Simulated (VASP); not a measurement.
## MnB: energy above the fitted minimum against volume, fitted and tested on a withheld row

System: MnB, 4 Mn and 4 B in the cell, space group Pnma. From the study “MnB: structure and properties in VASP”.

Method: Birch-Murnaghan fit, PBEsol, DFT+U (Mn d 3 eV); plane waves and PAW (VASP 6.6.1). The k-sampling is coarse for a metal, so the Fermi level, moments, pressures and the shape of the cell carry errors. Only the typed magnetic starts were tried, so the magnetic ground state may differ and with it the other results. No search among competing phases was made, and a listed structure need not be the one stable at ambient conditions. All values are for a static lattice at zero temperature.

Results; the value marked ? is withheld:

```
volume (Å³/atom)  energy above the fitted minimum (eV/atom)
            8.44                                    0.01874
          8.6195                                          ?
          8.7991                                    0.00301
          8.9787                                   -0.00028
          9.1583                                    0.00083
          9.3378                                    0.00498
          9.5174                                    0.01165
```

**Question.** What energy above the fitted minimum should the row at volume = 8.6195 Å³/atom hold? Fit a suitable law to the other rows.

**Law.** Energy against volume follows the Birch–Murnaghan form, which is a polynomial in the Eulerian strain: third order, a cubic in t = (V/8.9787)^(−2/3) − 1. In symbols, E = c0 + c1 t + c2 t² + c3 t³, with energy above the fitted minimum in eV/atom.

**Fit.** Least squares on 6 rows gives c0 = 9.4515e-5, c1 = 0.07058, c2 = 9.39553 and c3 = -12.8145.

```
volume (Å³/atom)          t  computed       fit  computed − fit
            8.44   0.042111   0.01874  0.018771       -0.000031
          8.7991   0.013562   0.00301  0.002748        0.000262
          8.9787          0  -0.00028  0.000095       -0.000375
          9.1583  -0.013117   0.00083  0.000814        0.000016
          9.3378  -0.025805   0.00498  0.004750        0.000230
          9.5174    -0.0381   0.01165  0.011753       -0.000103
```

The slope vanishes at t = -0.003728, so the minimum lies at V = 8.9787 × (1 + t)^(−3/2) = 9.029 Å³/atom. There B = V d²E/dV² = (4/9)(1 + t)² (d²E/dt²) / V = 149 GPa.

**Prediction.** At volume = 8.6195 Å³/atom, t = 0.027592, so the law predicts 0.008926 eV/atom. The computed value is 0.00988 eV/atom, 0.000954 above the prediction. The row lies between fitted rows, so this is an interpolation. The miss is 4.5 times the rms residual of the fit, 0.000214.

So the prediction fails: the law follows the fitted rows but not this one.

Measured cost of this study's runs, whether or not they are used above (VASP, PBEsol+U, spin-polarised, MnB, 8 atoms, cutoff 420 eV), all on 4 MPI ranks of Intel Xeon 6975P-C (Granite Rapids), shared host:

| run | k-mesh | runs | wall time |
| --- | --- | --- | --- |
| cell relaxation | 4×8×6 | 1 | 4.7 min |
| cell relaxation | 4×8×5 | 1 | 58 s |
| SCF | 4×8×5 | 9 | 25 to 30 s each |
| SCF and bands | 4×8×5 | 1 | 73 s |
| SCF and DOS | 6×11×8 | 1 | 79 s |

[Lines on the potential files, build, host, timing and source positions are cut from VASP's logs without a mark.]

[Logs are printed without paths, hosts, clocks, repeated set-up lines and the standing remarks that a program may print on its own settings, such as how far it seeks lower states.]

[Hosts, paths, dates, database ids (printed as entryN), source tags and the programs' standing remarks are cut or masked in the printed files.]

[A measured line is paired with the nearest computed mode of its activity, which favours agreement.]

[In band tables of VASP the shares of atoms and orbitals are scaled to a sum of 1 inside the atoms' spheres.]
